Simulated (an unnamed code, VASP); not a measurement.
## Ca3Hg: VASP beside the unnamed code

One calculation is typed for both programs; each brings its own data sets. How far apart do they land? The cell is taken from a series of runs on this material, whose earlier steps may have relaxed, scaled, displaced or heated it; both programs get it as it stands.

Main program and level: unnamed code; plane waves, with VASP 6.6.1 beside it; PBEsol.

## (1) Starting point

Symmetry: Pm-3m, No. 221, cubic system. The conventional cell has a = 5.100 Å, b = 5.100 Å, c = 5.100 Å, α = 90.00°, β = 90.00°, γ = 90.00°. Nearest to Ca lie 4 Hg at 3.61 Å and 8 Ca at 3.61 Å. Hg has 12 Ca at 3.61 Å nearest. Farther neighbours are not listed.

## (2) the unnamed code: single point, PBEsol

The unnamed code runs on its default PAW (the set named soft_2) files.

A single point takes one fixed geometry, so differences don't come from the geometry; what else differs is listed under the comparison.

Input file input.yaml:

```yaml
crystal:
  lattice:
    - [5.100185, 0.0, 0.0]
    - [0.0, 5.100185, 0.0]
    - [0.0, 0.0, 5.100185]
  atoms:
    - { symbol: Ca, position: [0.5, 0.0, 0.0] }
    - { symbol: Ca, position: [0.0, 0.0, 0.5] }
    - { symbol: Ca, position: [0.0, 0.5, 0.0] }
    - { symbol: Hg, position: [0.5, 0.5, 0.5] }
kpoints:
  mp_grid: { grid: [4, 4, 4] }
hamiltonian:
  xc: pbesol
scf:
  occupations: { method: gaussian, width: 0.1 }
output:
  forces: true
  stress: true
  eigenvalues: true
```

Launch:

```console
$ dft run input.yaml --threads 2 --pin off --max-ram 5120MiB --backend cpu --events-out ev --progress --plain --runs-dir out
```

Numbers of over 12 decimals in the logs are rounded to 6 here.

The log of the run:

```text
Engine: dft, x86_64-unknown-linux-gnu
Pseudopotentials: kind: paw
Pseudopotential: Ca, paw, valence charge 10, recommended cutoff 420 eV (normal), Ca.paw
Pseudopotential: Hg, paw, valence charge 20, recommended cutoff 420 eV (normal), Hg.paw
Functional definition: PBEsol
  exchange = pbesol_x
  correlation = pbesol_c
Crystal: 4 atoms, lattice volume = 132.665 Å³
Basis set: ecut = 420 eV, 2553 PW (Γ), exchange–correlation on 72×72×72 points (8 copies of the dense FFT grid, shifted against one another)
Bands: 30, of which v1, the nominal top of the filled ones, is band 25 counted from 1 (24 counted from 0)
Symmetry: 48 space group operations
Space group: Pm-3m (ITA 221), of the structure as read, at distance tolerance 5.1e-5 Å
k-points: 10 of 64
Non-local potential: Ca, projectors of the file, l = 0: 3, l = 1: 2, l = 2: 2
Non-local potential: Hg, projectors of the file, l = 0: 3, l = 1: 2, l = 2: 2, l = 3: 1
PAW form: soft (Blöchl's): semilocal exchange-correlation on the pseudo side does not see the compensation charge
PAW frozen core: Ca, regenerated for the run's functional, and the local potential with it (the file was generated under x = pbe(κ = 0.804, μ = 0.219515), c = pbe(β = 0.066725))
PAW frozen core: Hg, regenerated for the run's functional, and the local potential with it (the file was generated under x = pbe(κ = 0.804, μ = 0.219515), c = pbe(β = 0.066725))
PAW one-centre angular grid: Ca, 110 points (default); XC on 64 Gauss nodes
PAW one-centre angular grid: Hg, 590 points (default); XC on 64 Gauss nodes
Initial density: superposition of atomic densities (neutral atoms: chi_scale 0, normalization atom), corrected by the library's trained network
Initial wavefunctions: pseudopotential atomic-orbital guess
Functional: x = pbesol(κ = 0.804, μ = 0.123457), c = pbesol(β = 0.046)
SCF iter   1: F=—  HF=-19050.167135 eV  |F-HF|=—  |Δ(HF+E_count)|=         —  Δρ=4.01e-3  dr2=6.87e-2  ethr=1.77e-3  ⟨swp⟩=7.7  Hψ=1335  notcnv=0
preconditioner: auto → Resta (q_TF=auto, 2.319 Å⁻¹)  ε∞=6.4  [insulator: Δε(μ)=0.110 eV  Ē_g=5.899 eV  σ=0.100 eV  W_gap=0.54  n_scr=26 (ndim 8)  ℏωp=13.7 eV  f_vac=0.000  D(μ)=4.21/eV (n_scr^D=26)  ε∞_Penn≈6.4]
SCF iter   2: F=—  HF=-19050.153750 eV  |F-HF|=—  |Δ(HF+E_count)|=   1.34e-2  Δρ=2.00e-3  dr2=1.72e-2  ethr=1.37e-4  ⟨swp⟩=2.0  Hψ=428  notcnv=0  defer=2
preconditioner: auto → Kerker (q_TF=auto, 2.319 Å⁻¹)  [metal: Δε(μ)=0.087 eV  Ē_g=5.830 eV  σ=0.100 eV  W_gap=0.46  n_scr=26 (ndim 8)  ℏωp=13.7 eV  f_vac=0.000  D(μ)=4.45/eV (n_scr^D=26)]
SCF iter   3: F=—  HF=-19050.149461 eV  |F-HF|=—  |Δ(HF+E_count)|=   4.29e-3  Δρ=4.61e-4  dr2=4.53e-4  ethr=3.45e-5  ⟨swp⟩=2.0  Hψ=337  notcnv=0  defer=2
SCF iter   4: F=—  HF=-19050.149438 eV  |F-HF|=—  |Δ(HF+E_count)|=   2.25e-5  Δρ=1.49e-4  dr2=5.68e-5  ethr=9.06e-7  ⟨swp⟩=2.0  Hψ=329  notcnv=0  defer=2
SCF iter   5: F=—  HF=-19050.149451 eV  |F-HF|=—  |Δ(HF+E_count)|=   1.31e-5  Δρ=4.53e-5  dr2=3.04e-6  ethr=1.14e-7  ⟨swp⟩=2.0  Hψ=381  notcnv=0  defer=2
SCF iter   6: F=—  HF=-19050.149451 eV  |F-HF|=—  |Δ(HF+E_count)|=   4.28e-7  Δρ=1.33e-5  dr2=2.05e-7  ethr=6.09e-9  ⟨swp⟩=2.2  Hψ=526  notcnv=0  defer=2
SCF iter   7: F=-19050.149451 eV  HF=-19050.149451 eV  |F-HF|=9.46e-11  |Δ(HF+E_count)|=   6.96e-9  Δρ=2.34e-6  dr2=7.41e-9  ethr=2.00e-10  ⟨swp⟩=6.4  Hψ=1236  notcnv=0
SCF 1 converged in 7 iterations: F = -19050.149451 eV  dr2 = 7.41e-9
  greatest PAW one-centre occupation: 1.000 electrons in one spin orbital (limit 2), on the Hg atom at site 3 (counted from 0), in its partial waves of l = 0
SCF converged after 7 iterations
Free energy (F): -19050.149451 eV
Harris-Foulkes:  -19050.149451 eV  (|F-HF|=9.46e-11)
Internal energy: -19050.125771 eV  (E = F + TS)
E sigma→0 (E₀):  -19050.137611 eV
Entropy (-TS):   -0.023680 eV (-5.920 meV/atom)
Fermi energy:    7.460572 eV
--- Per-component energies (eV) ---
  E_band       = -978.825554
  E_kinetic    = 1431.098226
  E_local      = -5793.694721  (includes V_loc(G=0)·N_el)
  E_nonlocal   = 268.616833
  E_hartree    = 2260.179972
  E_xc         = -623.275938
  E_vxc        = -768.412369  (∫ρ·V_xc dr)
  E_paw        = -12309.789390  (= ΣΔE_a)
  E_vpaw       = -636.790041  (= ΣTr[D̂ρ^β])
  E_aug_tail   = 0.000857  (compensation charges beyond the density's cutoff)
  E_ewald      = -4283.946645
  E_core_change = 0.685034  (= ΣΔE_core)
  E_smearing   = -0.023680  (= −TS)
  E_closure    = -0.000000  (closes the sum)
  Σ components = -19050.149451   (vs F -19050.149451, Δ=0.00e0)
--- Forces (eV/Å), atoms counted from 1 ---
  atom   1  Ca     0.00000000    -0.00000000    -0.00000000
  atom   2  Ca     0.00000000     0.00000000    -0.00000000
  atom   3  Ca     0.00000000    -0.00000000    -0.00000000
  atom   4  Hg     0.00000000     0.00000000     0.00000000
  max |Σ_I F_I| component: 1.40e-28 eV/Å
--- Stress (GPa, compression-positive) ---
       -1.483661      -0.000000       0.000000
       -0.000000      -1.483661       0.000000
        0.000000      -0.000000      -1.483661
  P = ⅓ Tr σ = -1.4837 GPa (-14.837 kbar)
--- Band table (eV; the first three rows and the last of 10) ---
  k-point 0: bands = [... 21 lower, 1.6266, 5.8209, 8.0550, 8.0550, 8.3860, 8.3860, 8.3860, 8.5312, ... 1 higher]
  k-point 1: bands = [... 21 lower, 1.9626, 5.4280, 7.0554, 7.9877, 7.9877, 8.4076, 8.6236, 8.8943, ... 1 higher]
  k-point 2: bands = [... 21 lower, 2.4950, 4.5031, 7.2965, 7.7840, 7.7840, 8.7355, 8.9848, 9.1084, ... 1 higher]
  k-point 9: bands = [... 21 lower, 3.0911, 7.0456, 7.0456, 7.0456, 7.1413, 7.1413, 7.1413, 7.6259, ... 1 higher]
```

The job ended after 0.96 s (2 threads of Intel Xeon Platinum 8488C (Sapphire Rapids), shared host; peak memory 0.42 GiB).

The run ends at a pressure of -1.48 GPa.

## (3) VASP: single point, PBEsol

The same cell, functional, mesh and smearing now go to VASP, with its own data sets.

Lines of VASP's logs that name or quote its potential files are left out.

Input file INCAR:

```
PREC = Accurate
ENCUT = 520
EDIFF = 1E-6
ISMEAR = 0
SIGMA = 0.1
LREAL = False
LASPH = True
NELM = 80
ALGO = Normal
ISIF = 2
LWAVE = False
LCHARG = False
GGA = PS
NBANDS = 29
```

Input file POSCAR:

```
Ca3Hg
1.0
    5.1001850000      0.0000000000      0.0000000000
    0.0000000000      5.1001850000      0.0000000000
    0.0000000000      0.0000000000      5.1001850000
Ca Hg
3 1
Direct
    0.5000000000      0.0000000000      0.0000000000
    0.0000000000      0.0000000000      0.5000000000
    0.0000000000      0.5000000000      0.0000000000
    0.5000000000      0.5000000000      0.5000000000
```

Input file KPOINTS:

```
Automatic mesh
0
Gamma
  4 4 4
```

Potentials, in the order of the species: Ca_sv and Hg (PBE family, release 64).

Launch:

```console
$ mpirun -np 1 vasp_std > vasp.out
```

The log of the run:

```text
[banner, memory and clock lines left out]
POSCAR found type information on POSCAR CaHg
 POSCAR found :  2 types and       4 ions
|                                                                             |
|                                                                             |
|     You enforced a specific xc type in the INCAR file but a different       |
|     [... a line on the potential file left out ...]
|     I HOPE YOU KNOW WHAT YOU ARE DOING!                                     |
|                                                                             |

 LDA part: xc-table for (Slater+PW92), standard interpolation
 POSCAR, INCAR and KPOINTS ok, starting setup
 FFT: planning ... GRIDC
 FFT: planning ... GRID_SOFT
 FFT: planning ... GRID
 WAVECAR not read
 entering main loop
N       E                     dE             d eps       ncg     rms          rms(c)
DAV:   1     0.392957075057E+03    0.39296E+03   -0.20603E+04   580   0.136E+03
DAV:   2     0.150957846361E+02   -0.37786E+03   -0.37068E+03   595   0.402E+02
DAV:   3    -0.685442452077E+01   -0.21950E+02   -0.21609E+02   942   0.780E+01
DAV:   4    -0.830056086314E+01   -0.14461E+01   -0.14412E+01   888   0.166E+01
DAV:   5    -0.836204550330E+01   -0.61485E-01   -0.61456E-01   854   0.313E+00    0.515E+00
DAV:   6    -0.792732648102E+01    0.43472E+00   -0.18805E+00   675   0.647E+00    0.315E+00
DAV:   7    -0.792194885455E+01    0.53776E-02   -0.99087E-02   827   0.167E+00    0.172E+00
DAV:   8    -0.791516227985E+01    0.67866E-02   -0.21994E-02   734   0.124E+00    0.166E-01
DAV:   9    -0.791510252041E+01    0.59759E-04   -0.31453E-03   867   0.262E-01    0.677E-02
DAV:  10    -0.791514268210E+01   -0.40162E-04   -0.13635E-04   816   0.680E-02    0.274E-02
DAV:  11    -0.791515530527E+01   -0.12623E-04   -0.42129E-05   758   0.371E-02    0.425E-03
DAV:  12    -0.791515572386E+01   -0.41860E-06   -0.11601E-06   560   0.517E-03
   1 F= -.79151557E+01 E0= -.79031487E+01  d E =-.240141E-01
```

OUTCAR, selected parts (step 3):

```text
 ion  position               nearest neighbor table
   1  0.500  0.000  0.000-
   2  0.000  0.000  0.500-
   3  0.000  0.500  0.000-
   4  0.500  0.500  0.500-

----------------------------------------------------------------------------------------

  volume of cell :     132.6654

  direct lattice vectors                    reciprocal lattice vectors
     5.100185000  0.000000000  0.000000000     0.196071319  0.000000000  0.000000000
     0.000000000  5.100185000  0.000000000     0.000000000  0.196071319  0.000000000
     0.000000000  0.000000000  5.100185000     0.000000000  0.000000000  0.196071319

 Following reciprocal coordinates:
            Coordinates               Weight
  0.000000  0.000000  0.000000      1.000000
  0.250000  0.000000  0.000000      6.000000
  0.500000  0.000000  0.000000      3.000000
  0.250000  0.250000  0.000000     12.000000
  0.500000  0.250000  0.000000     12.000000
  0.500000  0.500000  0.000000      3.000000
  0.250000  0.250000  0.250000      8.000000
  0.500000  0.250000  0.250000     12.000000
  0.500000  0.500000  0.250000      6.000000
  0.500000  0.500000  0.500000      1.000000
   k-points           NKPTS =     10   k-points in BZ     NKDIM =     10   number of bands    NBANDS=     29
   number of dos      NEDOS =    301   number of ions     NIONS =      4
   total plane-waves  NPLWV =  64000
   dimension x,y,z NGX =    40 NGY =   40 NGZ =   40
   dimension x,y,z NGXF=    80 NGYF=   80 NGZF=   80
   ions per type =               3   1
   NGX,Y,Z   is equivalent  to a cutoff of  13.04, 13.04, 13.04 a.u.
   NGXF,Y,Z  is equivalent  to a cutoff of  26.08, 26.08, 26.08 a.u.
 SYSTEM =  unknown system
   PREC   = accura    normal or accurate (medium, high low for compatibility)
   ISTART =      0    job   : 0-new  1-cont  2-samecut
   ICHARG =      2    charge: 1-file 2-atom 10-const
   ISPIN  =      1    spin polarized calculation?
[...]
23       3.7381      0.00000
     24       3.9859      0.00000
     25       4.1118      0.00000
     26       4.1118      0.00000
     27       4.4023      0.00000
     28       4.8972      0.00000
     29       5.4688      0.00000

 k-point     4 :       0.2500    0.2500    0.0000
  band No.  band energies     occupation
      1     -39.1379      2.00000
      2     -39.1140      2.00000
      3     -39.1102      2.00000
      4     -20.3114      2.00000
      5     -20.2830      2.00000
      6     -20.2520      2.00000
      7     -20.2296      2.00000
      8     -20.1964      2.00000
      9     -20.1716      2.00000
     10     -20.1640      2.00000
     11     -20.1339      2.00000
     12     -20.1103      2.00000
     13      -4.3090      2.00000
     14      -4.2930      2.00000
     15      -4.2922      2.00000
     16      -4.2900      2.00000
     17      -4.2673      2.00000
     18      -2.7457      2.00000
     19       0.4896      2.00000
     20       1.4499      2.00000
     21       2.4889      0.70213
     22       2.8976      0.00000
     23       3.4333      0.00000
     24       3.6977      0.00000
     25       3.9419      0.00000
     26       4.2385      0.00000
     27       4.4401      0.00000
     28       5.3383      0.00000
     29       5.8479      0.00000

 k-point     5 :       0.5000    0.2500    0.0000
  band No.  band energies     occupation
      1     -39.1302      2.00000
      2     -39.1207      2.00000
      3     -39.1112      2.00000
      4     -20.2900      2.00000
      5     -20.2752      2.00000
      6     -20.2567      2.00000
      7     -20.2096      2.00000
      8     -20.2074      2.00000
      9     -20.2056      2.00000
     10     -20.1514      2.00000
     11     -20.1420      2.00000
     12     -20.1209      2.00000
     13      -4.3138      2.00000
     14      -4.2892      2.00000
     15      -4.2872      2.00000
     16      -4.2862      2.00000
     17      -4.2352      2.00000
     18      -2.3065      2.00000
     19      -0.0893      2.00000
     20       1.5585      2.00000
     21       2.1674      1.99997
     22       2.8237      0.00000
     23       3.6055      0.00000
     24       3.7325      0.00000
     25       4.0101      0.00000
     26       4.3345      0.00000
     27       4.8330      0.00000
     28       5.0823      0.00000
     29       5.0971      0.00000

 k-point     6 :       0.5000    0.5000    0.0000
  band No.  band energies     occupation
      1     -39.1207      2.00000
      2     -39.1206      2.00000
      3     -39.1206      2.00000
      4     -20.3013      2.00000
      5     -20.2998      2.00000
      6     -20.2094      2.00000
      7     -20.2094      2.00000
      8     -20.2056      2.00000
      9     -20.2056      2.00000
     10     -20.2029      2.00000
     11     -20.1170      2.00000
     12     -20.1126      2.00000
     13      -4.3385      2.00000
     14      -4.2865      2.00000
     15      -4.2865      2.00000
     16      -4.2747      2.00000
     17      -4.2041      2.00000
     18      -2.0229      2.00000
     19       0.6887      2.00000
     20       0.6887      2.00000
     21       1.4190      2.00000
     22       2.8655      0.00000
     23       3.5250      0.00000
     24       3.9166      0.00000
     25       3.9166      0.00000
     26       4.5315      0.00000
     27       4.5315      0.00000
     28       5.2856      0.00000
     29       5.4943      0.00000

------------------------ aborting loop because EDIFF is reached ----------------------------------------

  FORCE on cell =-STRESS in cart. coord.  units (eV):
  Direction    XX          YY          ZZ          XY          YZ          ZX
  --------------------------------------------------------------------------------------
  augment   108.99482   108.99482   108.99482    -0.00000    -0.00000     0.00000
  -------------------------------------------------------------------------------------
  Total       -1.2249503     -1.2249503     -1.2249503      0.0000000      0.0000000      0.0000000
  in kB      -14.7935107    -14.7935107    -14.7935107      0.0000000      0.0000000      0.0000000
  external PRESSURE =     -14.7935107 kB  Pullay stress =       0.0000000 kB

 VOLUME and BASIS-vectors are now :
 -----------------------------------------------------------------------------
  energy-cutoff  :      520.00
  volume of cell :      132.67
      direct lattice vectors                 reciprocal lattice vectors
     5.100185000  0.000000000  0.000000000     0.196071319  0.000000000  0.000000000
     0.000000000  5.100185000  0.000000000     0.000000000  0.196071319  0.000000000
     0.000000000  0.000000000  5.100185000     0.000000000  0.000000000  0.196071319

 POSITION                                       TOTAL-FORCE (eV/Angst)
 -----------------------------------------------------------------------------------
      2.55009      0.00000      0.00000         0.000000      0.000000      0.000000
      0.00000      0.00000      2.55009         0.000000      0.000000      0.000000
      0.00000      2.55009      0.00000         0.000000      0.000000      0.000000
      2.55009      2.55009      2.55009         0.000000      0.000000      0.000000
 -----------------------------------------------------------------------------------
    total drift:                               -0.000000      0.000000     -0.000000

  FREE ENERGIE OF THE ION-ELECTRON SYSTEM (eV)
  ---------------------------------------------------
  free  energy   TOTEN  =        -7.9151557239 eV

  energy  without entropy=       -7.8911416117  energy(sigma->0) =       -7.90314867

[... 4 further parts left out ...]
```

The run ends at a pressure of -1.48 GPa.

## (4) Differences

Known differences besides the potentials themselves: the data sets hold 50 valence electrons in the unnamed code (on its default PAW (the set named soft_2) files) and 42 in VASP; the cutoff is 420 eV in the unnamed code and 520 eV in VASP; the unnamed code makes its cores anew for this functional, VASP keeps those of its PBE data sets. Total energies have different zeros and are not compared.

Both answers:

| quantity | unnamed code | VASP | difference |
| --- | --- | --- | --- |
| pressure (GPa) | -1.48 | -1.48 | 0.00 |

## (5) What came out

* difference in pressure (single point, PBEsol): -0.0043 GPa

The difference in pressure is -0.0043 GPa (single point, PBEsol), within the 1 GPa picked in this series as the mark of a large difference. The data sets hold unlike numbers of valence electrons (50 in the unnamed code and 42 in VASP), so part of the differences may come from the potentials. How closely two codes agree says nothing of how well the functional describes the real material.

[Lines on the potential files, build, host, timing and source positions are cut from VASP's logs without a mark.]

[Logs are printed without paths, hosts, clocks, repeated set-up lines and the standing remarks that a program may print on its own settings, such as how far it seeks lower states.]

[Hosts, paths, dates, database ids (printed as entryN), source tags and the programs' standing remarks are cut or masked in the printed files.]

[VASP runs that did not converge can be left out without a line of their own.]
